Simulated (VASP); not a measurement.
# MoSe2: input slips in a phonon run and what they do, part 2 of 2

Some phonon runs on MoSe2 get a fault in the input on purpose. Which of them show, and how? The starting structure is a cell with measured lattice constants from the literature and the atomic positions of a computed structure of the Materials Project.

VASP 6.6.1.

Results so far: reference B1g (2) 356.6 cm⁻¹.

**3. Modes with low precision and real-space projectors**

Level of this step: LDA; plane waves and PAW (Mo_sv, Se) (VASP).

A slip made on purpose: low precision and real-space projectors. Against step 2 the input has PREC = Low and LREAL = Auto (also changed: NELM).

The input, INCAR:

```
SYSTEM = MoSe2
PREC = Low
ENCUT = 450
EDIFF = 1E-08
NELM = 60
ISMEAR = 0
SIGMA = 0.03
LREAL = Auto
ALGO = Normal
GGA = CA
NBANDS = 32
LASPH = .TRUE.
LORBIT = 11
LWAVE = .FALSE.
LCHARG = .FALSE.
KPAR = 8
IBRION = 6
NFREE = 2
POTIM = 0.015
NSW = 1
ISIF = 2
```

The input, POSCAR:

```
MoSe2
1.0
    3.2514595551      0.0000000000      0.0000000000
   -1.6257297776      2.8158465741      0.0000000000
    0.0000000000      0.0000000000     12.7404336509
Mo Se
2 4
Direct
    0.3333333333      0.6666666667      0.2500000000
    0.6666666667      0.3333333333      0.7500000000
    0.6666666667      0.3333333333      0.1196686520
    0.3333333333      0.6666666667      0.6196686520
    0.6666666667      0.3333333333      0.3803313480
    0.3333333333      0.6666666667      0.8803313480
```

The input, KPOINTS:

```
Automatic mesh
0
Gamma
9 9 2
0 0 0
```

Potentials, in the order of the species: Mo_sv and Se (LDA family, release 64).

Started as:

```bash
$ mpirun -np 8 vasp_std
```

Output:

```text
[banner, memory and clock lines left out]
running    8 mpi-ranks, on    1 nodes
[...]
[... a notice as in an earlier step ...]

|                                                                             |
|               ----> ADVICE to this user running VASP <----                  |
|                                                                             |
|     You have a (more or less) 'small supercell' and for smaller cells       |
|     it is recommended to use the reciprocal-space projection scheme!        |
|     The real-space optimization is not efficient for small cells and it     |
|     is also less accurate ...                                               |
|     Therefore, set LREAL=.FALSE. in the INCAR file.                         |
|                                                                             |

 LDA part: xc-table for (Slater(with rela. corr.)+CA(PZ))
 , standard interpolation
 POSCAR, INCAR and KPOINTS ok, starting setup
[...]
entering main loop
[...]
DAV:   1     0.423416018242E+03    0.42342E+03   -0.26898E+04  1736   0.136E+03
DAV:   2    -0.224217420563E+02   -0.44584E+03   -0.43482E+03  1880   0.371E+02
DAV:   3    -0.467041951143E+02   -0.24282E+02   -0.24089E+02  1928   0.749E+01
DAV:   4    -0.471671033774E+02   -0.46291E+00   -0.46145E+00  1808   0.102E+01
[...]
DAV:  15    -0.451569043914E+02   -0.49615E-07   -0.29142E-07  1912   0.214E-03    0.174E-03
DAV:  16    -0.451569043670E+02    0.24417E-07   -0.13675E-07  1936   0.213E-03    0.240E-04
DAV:  17    -0.451569043675E+02   -0.53751E-09   -0.40843E-09  1104   0.396E-04
   1 F= -.45156904E+02 E0= -.45156904E+02  d E =-.311368E-11
[... from here on, the cycles between the ionic steps are left out ...]
   2 F= -.45151226E+02 E0= -.45151226E+02  d E =-.826482E-12
   3 F= -.45151227E+02 E0= -.45151227E+02  d E =-.839479E-12
   4 F= -.45148522E+02 E0= -.45148522E+02  d E =-.725020E-11
   5 F= -.45148522E+02 E0= -.45148522E+02  d E =-.725220E-11
   6 F= -.45161040E+02 E0= -.45161040E+02  d E =-.166760E-11
   7 F= -.45161040E+02 E0= -.45161040E+02  d E =-.164207E-11
   8 F= -.45144203E+02 E0= -.45144203E+02  d E =-.236267E-12
   9 F= -.45169416E+02 E0= -.45169416E+02  d E =-.246890E-53
 Finite differences progress:
  Degree of freedom:   4/  4
  Displacement:        2/  2
  Total:               8/  8
```

It took 82 s on 8 MPI ranks of AMD EPYC 7R43, shared host; peak memory 2.7 GiB.

Parts of OUTCAR (step 3):

```text
  Total        2.0725095      2.0725095      1.8836887     -0.0000000      0.0000000     -0.0000000
  in kB       28.4665977     28.4665977     25.8730822     -0.0000000      0.0000000     -0.0000000
  external PRESSURE =      27.6020925 kB  Pullay stress =       0.0000000 kB

 POSITION                                       TOTAL-FORCE (eV/Angst)
 -----------------------------------------------------------------------------------
     -0.00000      1.87723      3.18511         0.000000     -0.000000     -0.226899
      1.62573      0.93862      9.55533        -0.000000      0.000000     -0.018711
      1.62573      0.93862      1.50963        -0.000000     -0.000000     -0.453445
     -0.00000      1.87723      7.89485        -0.000000      0.000000     -0.807176
      1.62573      0.93862      4.84559        -0.000000      0.000000      0.742812
     -0.00000      1.87723     11.21580        -0.000000      0.000000      0.763418
 -----------------------------------------------------------------------------------
    total drift:                               -0.000001     -0.000002      0.115637

  FREE ENERGIE OF THE ION-ELECTRON SYSTEM (eV)
  ---------------------------------------------------
  free  energy   TOTEN  =       -45.1694162545 eV

  energy  without entropy=      -45.1694162545  energy(sigma->0) =      -45.16941625

[... 2 parts as in an earlier step ...]

[... 1 further part left out ...]
[key lines of the parts left out:]
E-fermi :   7.2084
```

Three frequencies should lie near zero, those of the translations, and here fewer than three do (the smallest in size are -2.5, -113.0 and -123.3 cm⁻¹), so no mode of this run is used. As printed, the frequencies run from -304.6 to 342.6 cm⁻¹, imaginary ones as negative numbers.

The last energy, forces and stress in OUTCAR belong to the last displaced cell, not to that of POSCAR.

**4. Modes with a k mesh far too coarse**

A slip made on purpose: a k mesh far too coarse. Against step 2 the input has a 1×1×1 mesh (also changed: NELM and KPAR).

The input, INCAR:

```
SYSTEM = MoSe2
PREC = Accurate
ENCUT = 450
EDIFF = 1E-08
NELM = 60
ISMEAR = 0
SIGMA = 0.03
LREAL = .FALSE.
ALGO = Normal
GGA = CA
NBANDS = 32
LASPH = .TRUE.
LORBIT = 11
LWAVE = .FALSE.
LCHARG = .FALSE.
IBRION = 6
NFREE = 2
POTIM = 0.015
NSW = 1
ISIF = 2
```

POSCAR is that of step 3.

The input, KPOINTS:

```
Automatic mesh
0
Gamma
1 1 1
0 0 0
```

Started as:

```bash
$ mpirun -np 8 vasp_std
```

Output:

```text
[banner, memory and clock lines left out]
running    8 mpi-ranks, on    1 nodes
[...]
[... a notice as in an earlier step ...]

 LDA part: xc-table for (Slater(with rela. corr.)+CA(PZ))
 , standard interpolation
 POSCAR, INCAR and KPOINTS ok, starting setup
[...]
entering main loop
       N       E                     dE             d eps       ncg     rms          rms(c)
DAV:   1     0.468515572903E+03    0.46852E+03   -0.26788E+04    72   0.134E+03
DAV:   2    -0.733042632871E+01   -0.47585E+03   -0.46977E+03    80   0.401E+02
DAV:   3    -0.280892231403E+02   -0.20759E+02   -0.20547E+02    88   0.715E+01
DAV:   4    -0.284434810748E+02   -0.35426E+00   -0.35409E+00    64   0.922E+00
[...]
DAV:  14    -0.244244092626E+02    0.23856E-05   -0.78786E-06    88   0.158E-02    0.335E-03
DAV:  15    -0.244244092634E+02   -0.79763E-09   -0.29765E-07    72   0.270E-03    0.983E-04
DAV:  16    -0.244244092614E+02    0.19782E-08   -0.15333E-08    56   0.751E-04
   1 F= -.24424409E+02 E0= -.24424409E+02  d E =-.335097E-23
[... from here on, the cycles between the ionic steps are left out ...]
   2 F= -.24420523E+02 E0= -.24420523E+02  d E =-.440874E-38
   3 F= -.24420523E+02 E0= -.24420523E+02  d E =-.446162E-38
   4 F= -.24422364E+02 E0= -.24422364E+02  d E =-.511323E-28
   5 F= -.24422364E+02 E0= -.24422364E+02  d E =-.516254E-28
   6 F= -.24423017E+02 E0= -.24423017E+02  d E =-.666279E-30
   7 F= -.24423017E+02 E0= -.24423017E+02  d E =-.660727E-30
   8 F= -.24496004E+02 E0= -.24496004E+02  d E =-.471072E-24
   9 F= -.24349977E+02 E0= -.24349977E+02  d E =-.709247E-27
 Finite differences progress:
  Degree of freedom:   4/  4
  Displacement:        2/  2
  Total:               8/  8
```

Wall time 9.6 s (8 MPI ranks); peak memory 0.79 GiB.

OUTCAR, selected parts (step 4):

```text
  Total       28.1173920     28.1173920     -2.2026326     -0.0000000     -0.0000000     -0.0000000
  in kB      386.2015952    386.2015952    -30.2538811     -0.0000000     -0.0000000     -0.0000000
  external PRESSURE =     247.3831031 kB  Pullay stress =       0.0000000 kB

 POSITION                                       TOTAL-FORCE (eV/Angst)
 -----------------------------------------------------------------------------------
     -0.00000      1.87723      3.18511         0.000000      0.000000     -0.120252
      1.62573      0.93862      9.55533        -0.000000      0.000000     -0.002784
      1.62573      0.93862      1.50963         0.000000     -0.000000      5.053870
     -0.00000      1.87723      7.89485        -0.000000     -0.000000      4.865614
      1.62573      0.93862      4.84559         0.000000     -0.000000     -4.880603
     -0.00000      1.87723     11.21580        -0.000000     -0.000000     -4.915846
 -----------------------------------------------------------------------------------
    total drift:                                0.000000      0.000000      0.000292

  FREE ENERGIE OF THE ION-ELECTRON SYSTEM (eV)
  ---------------------------------------------------
  free  energy   TOTEN  =       -24.3499771262 eV

  energy  without entropy=      -24.3499771262  energy(sigma->0) =      -24.34997713

[... 1 part as in an earlier step ...]

[... 2 further parts left out ...]
[key lines of the parts left out:]
E-fermi :   8.2757
```

The log as kept lacks single lines of electronic cycles.

With a k mesh far too coarse the compared modes are at the top B1g (2) 299.2, A2u 278.0 cm⁻¹, at the bottom B1g (1) 132.6, E2g 29.4 cm⁻¹, with 4 more of the listed ones between; the largest shift among the levels compared is +86.9 cm⁻¹, in B1g (1), from the reference.

**5. Modes with a structure that was not relaxed**

A slip made on purpose: a structure that was not relaxed. Against step 2 the input has another starting structure (also changed: NELM).

INCAR, as its differences from that of step 4:

```diff
@@ -15,2 +15,3 @@
 LCHARG = .FALSE.
+KPAR = 8
 IBRION = 6
```

The input, POSCAR:

```
MoSe2
1.0
    3.2875002100      0.0000000000      0.0000000000
   -1.6437501050      2.8470586968      0.0000000000
    0.0000000000      0.0000000000     12.9255000000
Mo Se
2 4
Direct
    0.3333333333      0.6666666667      0.2500000000
    0.6666666667      0.3333333333      0.7500000000
    0.6666666667      0.3333333333      0.1277776800
    0.3333333333      0.6666666667      0.6277776800
    0.6666666667      0.3333333333      0.3722223200
    0.3333333333      0.6666666667      0.8722223200
```

The input, KPOINTS:

```
Automatic mesh
0
Gamma
9 9 2
0 0 0
```

Started as:

```bash
$ mpirun -np 8 vasp_std
```

Output:

```text
[banner, memory and clock lines left out]
running    8 mpi-ranks, on    1 nodes
[...]
[... a notice as in an earlier step ...]

 LDA part: xc-table for (Slater(with rela. corr.)+CA(PZ))
 , standard interpolation
 POSCAR, INCAR and KPOINTS ok, starting setup
[...]
entering main loop
       N       E                     dE             d eps       ncg     rms          rms(c)
DAV:   1     0.420834131606E+03    0.42083E+03   -0.26857E+04  1736   0.135E+03
DAV:   2    -0.243502168341E+02   -0.44518E+03   -0.43444E+03  1928   0.367E+02
DAV:   3    -0.466427042143E+02   -0.22292E+02   -0.22119E+02  1920   0.728E+01
DAV:   4    -0.470325134266E+02   -0.38981E+00   -0.38881E+00  1880   0.931E+00
[...]
DAV:  15    -0.450654267343E+02   -0.58091E-07   -0.42809E-07  2040   0.286E-03    0.205E-03
DAV:  16    -0.450654267082E+02    0.26128E-07   -0.18703E-07  1992   0.266E-03    0.388E-04
DAV:  17    -0.450654267083E+02   -0.11369E-09   -0.69563E-09  1168   0.583E-04
   1 F= -.45065427E+02 E0= -.45065427E+02  d E =-.579084E-47
[... from here on, the cycles between the ionic steps are left out ...]
   2 F= -.45063060E+02 E0= -.45063060E+02  d E =-.615802E-35
   3 F= -.45063060E+02 E0= -.45063060E+02  d E =-.727724E-40
   4 F= -.45061832E+02 E0= -.45061832E+02  d E =-.281833E-38
   5 F= -.45061832E+02 E0= -.45061832E+02  d E =-.281559E-38
   6 F= -.45064287E+02 E0= -.45064287E+02  d E =-.152105E-39
   7 F= -.45064287E+02 E0= -.45064287E+02  d E =-.147486E-39
   8 F= -.45043666E+02 E0= -.45043666E+02  d E =-.133515E-40
   9 F= -.45083080E+02 E0= -.45083080E+02  d E =-.930809E-37
 Finite differences progress:
  Degree of freedom:   4/  4
  Displacement:        2/  2
  Total:               8/  8
```

Wall time 2.3 min (8 MPI ranks); peak memory 3.6 GiB; 18 min of CPU time.

OUTCAR, selected parts (step 5):

```text
  Total        0.8766447      0.8766447      6.9149891      0.0000000     -0.0000000      0.0000000
  in kB       11.6097975     11.6097975     91.5782882      0.0000000     -0.0000000      0.0000000
  external PRESSURE =      38.2659611 kB  Pullay stress =       0.0000000 kB

 POSITION                                       TOTAL-FORCE (eV/Angst)
 -----------------------------------------------------------------------------------
     -0.00000      1.89804      3.23137        -0.000000     -0.000000     -0.234621
      1.64375      0.94902      9.69412         0.000000      0.000000      0.001593
      1.64375      0.94902      1.63659        -0.000000      0.000000     -1.042852
     -0.00000      1.89804      8.11434        -0.000000      0.000000     -1.313368
      1.64375      0.94902      4.81116        -0.000000      0.000000      1.278954
     -0.00000      1.89804     11.27391        -0.000000      0.000000      1.310294
 -----------------------------------------------------------------------------------
    total drift:                                0.000000      0.000000     -0.000132

  FREE ENERGIE OF THE ION-ELECTRON SYSTEM (eV)
  ---------------------------------------------------
  free  energy   TOTEN  =       -45.0830802185 eV

  energy  without entropy=      -45.0830802185  energy(sigma->0) =      -45.08308022

[... 1 part as in an earlier step ...]

[... 2 further parts left out ...]
[key lines of the parts left out:]
E-fermi :   6.8805
```

With a structure that was not relaxed the compared modes are at the top B1g (2) 383.0, A2u 379.4 cm⁻¹, at the bottom B1g (1) 26.8, E2g 20.6 cm⁻¹, with 4 more of the listed ones between; the largest shift among the levels compared is +26.4 cm⁻¹, in B1g (2), from the reference.

**6. Modes with a cutoff far too low**

A slip made on purpose: a cutoff far too low. Against step 2 the input has ENCUT = 130 (also changed: NELM).

INCAR, as its differences from that of step 5:

```diff
@@ -2,3 +2,3 @@
 PREC = Accurate
-ENCUT = 450
+ENCUT = 130
 EDIFF = 1E-08
```

The input, POSCAR:

```
MoSe2
1.0
    3.2514595551      0.0000000000      0.0000000000
   -1.6257297776      2.8158465741      0.0000000000
    0.0000000000      0.0000000000     12.7404336509
Mo Se
2 4
Direct
    0.3333333333      0.6666666667      0.2500000000
    0.6666666667      0.3333333333      0.7500000000
    0.6666666667      0.3333333333      0.1196686520
    0.3333333333      0.6666666667      0.6196686520
    0.6666666667      0.3333333333      0.3803313480
    0.3333333333      0.6666666667      0.8803313480
```

KPOINTS is that of step 5.

Started as:

```bash
$ mpirun -np 8 vasp_std
```

Output:

```text
[... set-up lines as in an earlier step ...]
 entering main loop
       N       E                     dE             d eps       ncg     rms          rms(c)
DAV:   1     0.152827753617E+03    0.15283E+03   -0.15019E+04  2072   0.527E+02
DAV:   2    -0.304409238983E+02   -0.18327E+03   -0.17836E+03  1952   0.194E+02
DAV:   3    -0.363543489505E+02   -0.59134E+01   -0.58839E+01  1912   0.325E+01
DAV:   4    -0.364227098525E+02   -0.68361E-01   -0.68297E-01  1832   0.304E+00
[...]
DAV:  19    -0.261880069624E+02    0.40916E-07   -0.16269E-10   992   0.525E-05    0.704E-05
DAV:  20    -0.261880069519E+02    0.10546E-07   -0.33957E-11   920   0.178E-05    0.361E-05
DAV:  21    -0.261880069575E+02   -0.56179E-08   -0.15830E-11   912   0.174E-05
   1 F= -.26188007E+02 E0= -.26188007E+02  d E =-.453468E-26
[... from here on, the cycles between the ionic steps are left out ...]
   2 F= -.26185447E+02 E0= -.26185447E+02  d E =-.453379E-25
   3 F= -.26185447E+02 E0= -.26185447E+02  d E =-.450097E-25
   4 F= -.26184159E+02 E0= -.26184159E+02  d E =-.354479E-23
   5 F= -.26184159E+02 E0= -.26184159E+02  d E =-.354472E-23
   6 F= -.26186772E+02 E0= -.26186772E+02  d E =-.150795E-24
   7 F= -.26186772E+02 E0= -.26186772E+02  d E =-.150286E-24
   8 F= -.26192299E+02 E0= -.26192299E+02  d E =-.754091E-26
   9 F= -.26179381E+02 E0= -.26179381E+02  d E =-.108198E-21
 Finite differences progress:
  Degree of freedom:   4/  4
  Displacement:        2/  2
  Total:               8/  8
```

It took 23 s on 8 MPI ranks; peak memory 1.2 GiB.

OUTCAR, selected parts (step 6):

```text
  Total     -198.6500436   -198.6500436   -194.9892275      0.0000000      0.0000000     -0.0000000
  in kB    -2728.5234619  -2728.5234619  -2678.2409533      0.0000000      0.0000000     -0.0000000
  external PRESSURE =   -2711.7626257 kB  Pullay stress =       0.0000000 kB

 POSITION                                       TOTAL-FORCE (eV/Angst)
 -----------------------------------------------------------------------------------
     -0.00000      1.87723      3.18511        -0.000000     -0.000000     -0.251368
      1.62573      0.93862      9.55533         0.000000      0.000000      0.000675
      1.62573      0.93862      1.50963         0.000000      0.000000      0.716872
     -0.00000      1.87723      7.89485        -0.000000      0.000000      0.431067
      1.62573      0.93862      4.84559        -0.000000     -0.000000     -0.459720
     -0.00000      1.87723     11.21580         0.000000      0.000000     -0.437525
 -----------------------------------------------------------------------------------
    total drift:                               -0.000000     -0.000002     -0.000625

  FREE ENERGIE OF THE ION-ELECTRON SYSTEM (eV)
  ---------------------------------------------------
  free  energy   TOTEN  =       -26.1793809965 eV

  energy  without entropy=      -26.1793809965  energy(sigma->0) =      -26.17938100

[... 1 part as in an earlier step ...]

[... 2 further parts left out ...]
[key lines of the parts left out:]
E-fermi :   7.3250
```

With a cutoff far too low the compared modes are at the top B1g (2) 396.1, A2u 393.7 cm⁻¹, at the bottom B1g (1) 42.8, E2g 32.0 cm⁻¹, with 4 more of the listed ones between; the largest shift among the levels compared is +40.7 cm⁻¹, in A2u, from the reference.

**7. Comparison**

| run | ended | B1g (2) | A2u | A1g | B2u | E1g | E2u | B1g (1) | E2g | imaginary modes, each partner counted | core minutes |
| --- | --- | --- | --- | --- | --- | --- | --- | --- | --- | --- | --- |
| reference | converged | 356.6 | 353.0 | 246.4 | 243.2 | 170.7 | 169.0 | 45.7 | 28.8 | 0 | 19.9 |
| low precision and real-space projectors | finished, not usable | - | - | - | - | - | - | - | - | - | 10.9 |
| a k mesh far too coarse | converged | 299.2 | 278.0 | 236.8 | 190.6 | 162.1 | 155.3 | 132.6 | 29.4 | 0 | 1.28 |
| a structure that was not relaxed | converged | 383.0 | 379.4 | 266.2 | 265.4 | 183.7 | 183.0 | 26.8 | 20.6 | 0 | 18.4 |
| a cutoff far too low | converged | 396.1 | 393.7 | 271.6 | 267.9 | 191.6 | 189.7 | 42.8 | 32.0 | 0 | 3.07 |

Modes are in cm⁻¹, degenerate ones as one, matched between runs by symmetry and order. A number in brackets counts the listed modes of one symmetry from the lowest. The symmetry labels come from an automatic analysis and can be wrong where levels nearly coincide. Levels within 1 cm⁻¹ of another in the first run are left out, since their labels are uncertain. Core minutes are wall time times ranks of the run shown, on a shared host.

**8. What came out**

| Property | Result |
| --- | --- |
| B1g (2), reference | 356.6 cm⁻¹ |
| E2g, reference | 28.8 cm⁻¹ |
| B1g (2), a k mesh far too coarse | 299.2 cm⁻¹ |
| E2g, a k mesh far too coarse | 29.4 cm⁻¹ |
| B1g (2), a structure that was not relaxed | 383.0 cm⁻¹ |
| E2g, a structure that was not relaxed | 20.6 cm⁻¹ |
| B1g (2), a cutoff far too low | 396.1 cm⁻¹ |
| E2g, a cutoff far too low | 32.0 cm⁻¹ |
| run with low precision and real-space projectors | finished, not usable |

Finished, but so rough that the translations don't all come out near zero: low precision and real-space projectors. Finished, but with signs in the output that stand out against the reference: a k mesh far too coarse, with modes among those compared off by up to +87 cm⁻¹, in B1g (1) (signs: a pressure of 24.8 GPa on the undisplaced cell and forces of up to 4.87 eV/Å on the undisplaced atoms); a structure that was not relaxed, with modes among those compared off by up to +26 cm⁻¹, in B1g (2) (signs: a pressure of 4.2 GPa on the undisplaced cell and forces of up to 1.31 eV/Å on the undisplaced atoms); a cutoff far too low, with modes among those compared off by up to +41 cm⁻¹, in A2u (signs: a pressure of -270.8 GPa on the undisplaced cell and forces of up to 0.43 eV/Å on the undisplaced atoms). The frequencies are harmonic, and the splitting of polar modes by their long-range field is left out. Further runs on this material are not shown.

[Lines on the potential files, build, host, timing and source positions are cut from VASP's logs without a mark.]

[Logs are printed without paths, hosts, clocks, repeated set-up lines and the standing remarks that a program may print on its own settings, such as how far it seeks lower states.]

[Hosts, paths, dates, database ids (printed as entryN), source tags and the programs' standing remarks are cut or masked in the printed files.]
